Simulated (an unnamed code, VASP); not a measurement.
# Cross-check of GaP between VASP and the unnamed code

Wanted: the spread between two codes on one cell, functional and k mesh. The cell is taken from a series of runs on this material, whose earlier steps may have relaxed, scaled, displaced or heated it; both programs get it as it stands.

Main program and level: unnamed code; plane waves, with VASP 6.6.1 beside it; PBE.

## 1. Set-up

It takes space group R3m (No. 160, trigonal). Conventional cell: a = 3.972 Å, b = 3.972 Å, c = 9.462 Å, α = 90.00°, β = 90.00°, γ = 120.00°. Nearest to P lie 4 Ga at 2.39 to 2.42 Å. Nearest to Ga lie 4 P at 2.39 to 2.42 Å. Farther neighbours are not listed.

Structure file:

```cif
data_structure
_symmetry_space_group_name_H-M 'P 1'
_symmetry_Int_Tables_number 1
_cell_length_a 3.8995
_cell_length_b 3.8995
_cell_length_c 3.8995
_cell_angle_alpha 61.226
_cell_angle_beta 61.226
_cell_angle_gamma 61.226
_cell_volume 43.09
loop_
_atom_site_label
_atom_site_type_symbol
_atom_site_fract_x
_atom_site_fract_y
_atom_site_fract_z
_atom_site_occupancy
P1 P 0.74886 0.74886 0.74886 1
Ga2 Ga 0.00114 0.00114 0.00114 1
```

## 2. The unnamed code: zone-centre phonons, PBE

The unnamed code runs on its PAW soft_1 files.

Second derivatives magnify differences that forces hide, and they need a tight electronic threshold.

File input.yaml:

```yaml
crystal:
  lattice:
    - [-0.0511888999, 2.7571362304, 2.7571362304]
    - [2.7571362304, -0.0511888999, 2.7571362304]
    - [2.7571362304, 2.7571362304, -0.0511888999]
  atoms:
    - { symbol: P, position: [0.7488621808, 0.7488621808, 0.7488621808] }
    - { symbol: Ga, position: [0.0011378192, 0.0011378192, 0.0011378192] }
kpoints:
  mp_grid: { grid: [12, 12, 12] }
hamiltonian:
  xc: pbe
  pseudopotentials: { kind: paw, paw: { folder: soft_1 } }
scf:
  occupations: { method: fixed }
output:
  eigenvalues: true
phonons:
  method: dfpt
  dielectric: true
  rigid_motions: translations
```

Run with:

```console
$ dft run input.yaml --threads 4 --pin off --max-ram 10240MiB --backend cpu --events-out ev --progress --plain --runs-dir out
```

Numbers of over 12 decimals in the logs are rounded to 6 here.

The program printed:

```text
Engine: dft, aarch64-unknown-linux-gnu
Pseudopotentials: kind: paw
Pseudopotential: P, paw, valence charge 5, recommended cutoff 420 eV (normal), soft_1/P.paw
Pseudopotential: Ga, paw, valence charge 13, recommended cutoff 420 eV (normal), soft_1/Ga.paw
Functional definition: PBE
  parameter kappa = 0.804
  parameter beta = 0.066725
  exchange = pbe_x(kappa = kappa, mu = beta*pi^2/3)
  correlation = pbe_c(beta = beta)
Crystal: 2 atoms, lattice volume = 43.086 Å³
Basis set: ecut = 420 eV, 869 PW (Γ), exchange–correlation on 54×54×54 points (8 copies of the dense FFT grid, shifted against one another)
Bands: 13, of which v1, the nominal top of the filled ones, is band 9 counted from 1 (8 counted from 0)
Symmetry: 6 space group operations
k-points: 476 of 1728 (irreducible under 2 space group operations, time reversal used)
Non-local potential: P, projectors of the file, l = 0: 2, l = 1: 2, l = 2: 1
Non-local potential: Ga, projectors of the file, l = 0: 2, l = 1: 2, l = 2: 3, l = 3: 1
PAW form: soft (Blöchl's): semilocal exchange-correlation on the pseudo side does not see the compensation charge
PAW one-centre angular grid: P, 110 points (default); XC on 64 Gauss nodes
PAW one-centre angular grid: Ga, 590 points (default); XC on 64 Gauss nodes
Initial density: superposition of atomic densities (chi_scale 0.1, normalization cell, long waves kept (reshape's long-wave potential 0.00 eV rms))
Initial wavefunctions: pseudopotential atomic-orbital guess
Functional: x = pbe(κ = 0.804, μ = 0.219515), c = pbe(β = 0.066725)
SCF iter   1: F=—  HF=-4539.679320 eV  |F-HF|=—  |Δ(HF+E_count)|=         —  Δρ=4.41e-2  dr2=6.62e-1  ethr=3.10e-3  ⟨swp⟩=5.0  Hψ=33218  notcnv=0  defer=919
preconditioner: auto → none  [insulator: Δε(μ)=1.367 eV  Ē_g=15.082 eV  n_scr=14 (ndim 8)  ℏωp=24.0 eV  f_vac=0.000  ε∞_Penn≈3.5]
SCF iter   2: F=—  HF=-4539.554434 eV  |F-HF|=—  |Δ(HF+E_count)|=   1.25e-1  Δρ=2.07e-2  dr2=1.01e-1  ethr=3.10e-3  ⟨swp⟩=2.1  Hψ=11399  notcnv=0  defer=887
SCF iter   3: F=—  HF=-4539.550873 eV  |F-HF|=—  |Δ(HF+E_count)|=   3.56e-3  Δρ=5.65e-3  dr2=1.40e-2  ethr=5.61e-4  ⟨swp⟩=3.0  Hψ=11443  notcnv=0  defer=933
SCF iter   4: F=—  HF=-4539.547195 eV  |F-HF|=—  |Δ(HF+E_count)|=   3.68e-3  Δρ=1.99e-3  dr2=6.99e-4  ethr=7.78e-5  ⟨swp⟩=2.1  Hψ=11519  notcnv=0  defer=943
SCF iter   5: F=—  HF=-4539.546829 eV  |F-HF|=—  |Δ(HF+E_count)|=   3.66e-4  Δρ=4.15e-4  dr2=3.13e-5  ethr=3.88e-6  ⟨swp⟩=2.0  Hψ=11431  notcnv=0  defer=945
SCF iter   6: F=—  HF=-4539.546849 eV  |F-HF|=—  |Δ(HF+E_count)|=   2.00e-5  Δρ=3.95e-5  dr2=3.81e-7  ethr=1.74e-7  ⟨swp⟩=2.6  Hψ=9728  notcnv=0  defer=186
SCF iter   7: F=—  HF=-4539.546849 eV  |F-HF|=—  |Δ(HF+E_count)|=   2.37e-8  Δρ=7.22e-6  dr2=2.01e-8  ethr=2.11e-9  ⟨swp⟩=2.0  Hψ=10472  notcnv=0  defer=11
SCF iter   8: F=—  HF=-4539.546849 eV  |F-HF|=—  |Δ(HF+E_count)|=   2.94e-8  Δρ=1.76e-6  dr2=1.17e-9  ethr=1.12e-10  ⟨swp⟩=2.0  Hψ=8092  notcnv=0  defer=11
SCF iter   9: F=-4539.546849 eV  HF=-4539.546849 eV  |F-HF|=1.82e-12  |Δ(HF+E_count)|=   2.58e-9  Δρ=1.98e-7  dr2=9.74e-12  ethr=1.00e-12  ⟨swp⟩=10.0  Hψ=46280  notcnv=0
SCF 1 converged in 9 iterations: F = -4539.546849 eV  dr2 = 9.74e-12
  greatest PAW one-centre occupation: 0.994 electrons in one spin orbital (limit 2), on the Ga atom at site 1 (counted from 0), in its partial waves of l = 2
NSCF: frozen V_eff on 5 k-points
DFPT response loops at Γ: preconditioner auto → none (the input reference at scf.mixing.eps_inf says where Resta's filter doesn't serve); β = 0.50; Broyden in place of MSR1
── the response to a field inside a basis, on 14×14×14 k-points: an SCF that follows is theirs, and a resumed run solves both again ──
Bands: 10, of which v1, the nominal top of the filled ones, is band 9 counted from 1 (8 counted from 0)
k-points: 280
Initial density: handed on by an earlier stage of this run
Initial wavefunctions: pseudopotential atomic-orbital guess (no wavefunctions were taken with the density)
Eigensolver: Dense (280 Hₖ)
SCF iter   1: F=—  HF=-4539.546069 eV  |F-HF|=—  |Δ(HF+E_count)|=         —  Δρ=1.96e-4  dr2=6.40e-6  ethr=1.00e-1
preconditioner: auto → none  [insulator: Δε(μ)=1.186 eV  Ē_g=12.926 eV  n_scr=14 (ndim 8)  ℏωp=24.0 eV  f_vac=0.014  ε∞_Penn≈4.4]
SCF iter   2: F=—  HF=-4539.546068 eV  |F-HF|=—  |Δ(HF+E_count)|=   4.71e-7  Δρ=1.49e-4  dr2=3.87e-6  ethr=3.55e-8
SCF iter   3: F=—  HF=-4539.546069 eV  |F-HF|=—  |Δ(HF+E_count)|=   1.19e-6  Δρ=3.53e-5  dr2=5.46e-7  ethr=2.15e-8
SCF iter   4: F=-4539.546069 eV  HF=-4539.546069 eV  |F-HF|=8.84e-9  |Δ(HF+E_count)|=   6.97e-7  Δρ=5.93e-6  dr2=1.28e-8  ethr=3.03e-9
SCF 1 converged in 4 iterations: F = -4539.546069 eV  dr2 = 1.28e-8
DFPT response loops at Γ: mixed as the last ones told, above
WARN: field response: ε∞ stands inside a basis, on 14×14×14 points; the force constants stand on the 12×12×12 k-mesh, whose period is 11.71 times the interband length at k = (0.0000, 0.0000, 0.0000), direct gap 1.188 eV, under 14: take them and everything formed from them as unconverged, and compare with a denser kpoints.mp_grid
SCF converged after 9 iterations
Free energy (F): -4539.546849 eV
Harris-Foulkes:  -4539.546849 eV  (|F-HF|=1.82e-12)
Internal energy: -4539.546849 eV  (E = F + TS)
E sigma→0 (E₀):  -4539.546849 eV
Fermi energy:    6.419666 eV
--- Per-component energies (eV) ---
  E_band       = -69.656766
  E_kinetic    = 178.917360
  E_local      = -1717.078731  (includes V_loc(G=0)·N_el)
  E_nonlocal   = -60.400254
  E_hartree    = 1030.206575
  E_xc         = -135.440089
  E_vxc        = -115.963341  (∫ρ·V_xc dr)
  E_paw        = -2550.135803  (= ΣΔE_a)
  E_vpaw       = -415.544836  (= ΣTr[D̂ρ^β])
  E_aug_tail   = -0.000215  (compensation charges beyond the density's cutoff)
  E_ewald      = -1285.615693
  E_smearing   = -0.000000  (= −TS)
  E_closure    = 0.000000  (closes the sum)
  Σ components = -4539.546849   (vs F -4539.546849, Δ=0.00e0)
--- Band table (eV; the first three rows and the last of 476) ---
  k-point 0: bands = [... 5 lower, -5.7289, 6.2547, 6.2547, 6.4197, 7.6077, 10.1083, 10.1083, 10.4481]
  k-point 1: bands = [... 5 lower, -5.6468, 5.3356, 6.1611, 6.3063, 8.2109, 10.2630, 10.2833, 10.5733]
  k-point 2: bands = [... 5 lower, -5.4064, 3.9157, 5.9370, 6.0672, 8.4821, 10.6206, 10.8266, 11.1330]
  k-point 475: bands = [... 5 lower, -3.7420, 0.0610, 5.1590, 5.1590, 7.5425, 10.9125, 10.9125, 14.3448]
--- Phonons (Γ-DFPT): 2 representative perturbations + reference, on 476 of 1728 k-points (Σ response iterations 6) ---
  k mesh reduced under 2 symmetry operations, with k and −k counted as one. Each operation leaves every solved perturbation unchanged. A smaller set is not considered because the run solves the response to a homogeneous field
  ASR residual: 1.770e-4 → 0.000e0 eV/Å²; symmetrization residual: 1.462e-6 eV/Å²
  ASR residual per site (eV/Å²): 7.34e-5 1.77e-4
  Γ frequencies (cm⁻¹): 0.00 0.00 0.00 326.83 326.83 339.58
  ε∞ (high-frequency dielectric tensor):
       10.995504    -0.164047    -0.164047
       -0.164047    10.995504    -0.164047
       -0.164047    -0.164047    10.995504
  ε⁰ (static dielectric tensor: ions relaxed, cell fixed):
       13.466354    -0.313468    -0.313468
       -0.313468    13.466354    -0.313468
       -0.313468    -0.313468    13.466354
  ε⁰ − ε∞ (ionic part):
        2.470849    -0.149422    -0.149422
       -0.149422     2.470849    -0.149422
       -0.149422    -0.149422     2.470849
  softest optical mode at Γ: 326.83 cm⁻¹; the repairs (sum rule, projections) moved no ω² at Γ by more than (0.92 cm⁻¹)²
  Born effective charges Z* (e; rows j = field, columns β = displacement):
    site 0:
        -2.25133    0.04129    0.04129
         0.04129   -2.25133    0.04129
         0.04129    0.04129   -2.25133
    site 1:
         2.25133   -0.04129   -0.04129
        -0.04129    2.25133   -0.04129
        -0.04129   -0.04129    2.25133
  Z* charge neutrality: 6.824e-5 e pre-enforcement
  solved inside a basis spanned on kpoints, on 14×14×14 k-points transformed towards the longest dipole: ε∞ is read to err by 3.3e-2, Z* by 1.4e-2 e (field_mesh: kpoints solves on kpoints); Z* is corrected for what the basis lacks
  optical modes at Γ without the LO–TO term, one row a degenerate level:
      ω (cm⁻¹)  modes    IR ((D/Å)²/amu)
        326.83      2            11.3084
        339.58      1             5.0597
  optical modes at Γ + LO–TO along q̂ = [1.0000, 0.0000, 0.0000]:
      ω (cm⁻¹)  modes    IR ((D/Å)²/amu)
        326.83      1             5.6542
        334.65      1             5.3454
        367.03      1             5.3685
  optical modes at Γ + LO–TO along q̂ = [0.0000, 1.0000, 0.0000]:
      ω (cm⁻¹)  modes    IR ((D/Å)²/amu)
        326.83      1             5.6542
        334.65      1             5.3454
        367.03      1             5.3685
  optical modes at Γ + LO–TO along q̂ = [0.0000, 0.0000, 1.0000]:
      ω (cm⁻¹)  modes    IR ((D/Å)²/amu)
        326.83      1             5.6542
        334.65      1             5.3454
        367.03      1             5.3685
```

Run time: 52 s. Hardware: 4 threads of Arm Neoverse V1, shared host; peak memory 1.2 GiB.

(Continued in part 2 of 2.)

[Lines on the potential files, build, host, timing and source positions are cut from VASP's logs without a mark.]

[Logs are printed without paths, hosts, clocks, repeated set-up lines and the standing remarks that a program may print on its own settings, such as how far it seeks lower states.]

[Hosts, paths, dates, database ids (printed as entryN), source tags and the programs' standing remarks are cut or masked in the printed files.]

[VASP runs that did not converge can be left out without a line of their own.]
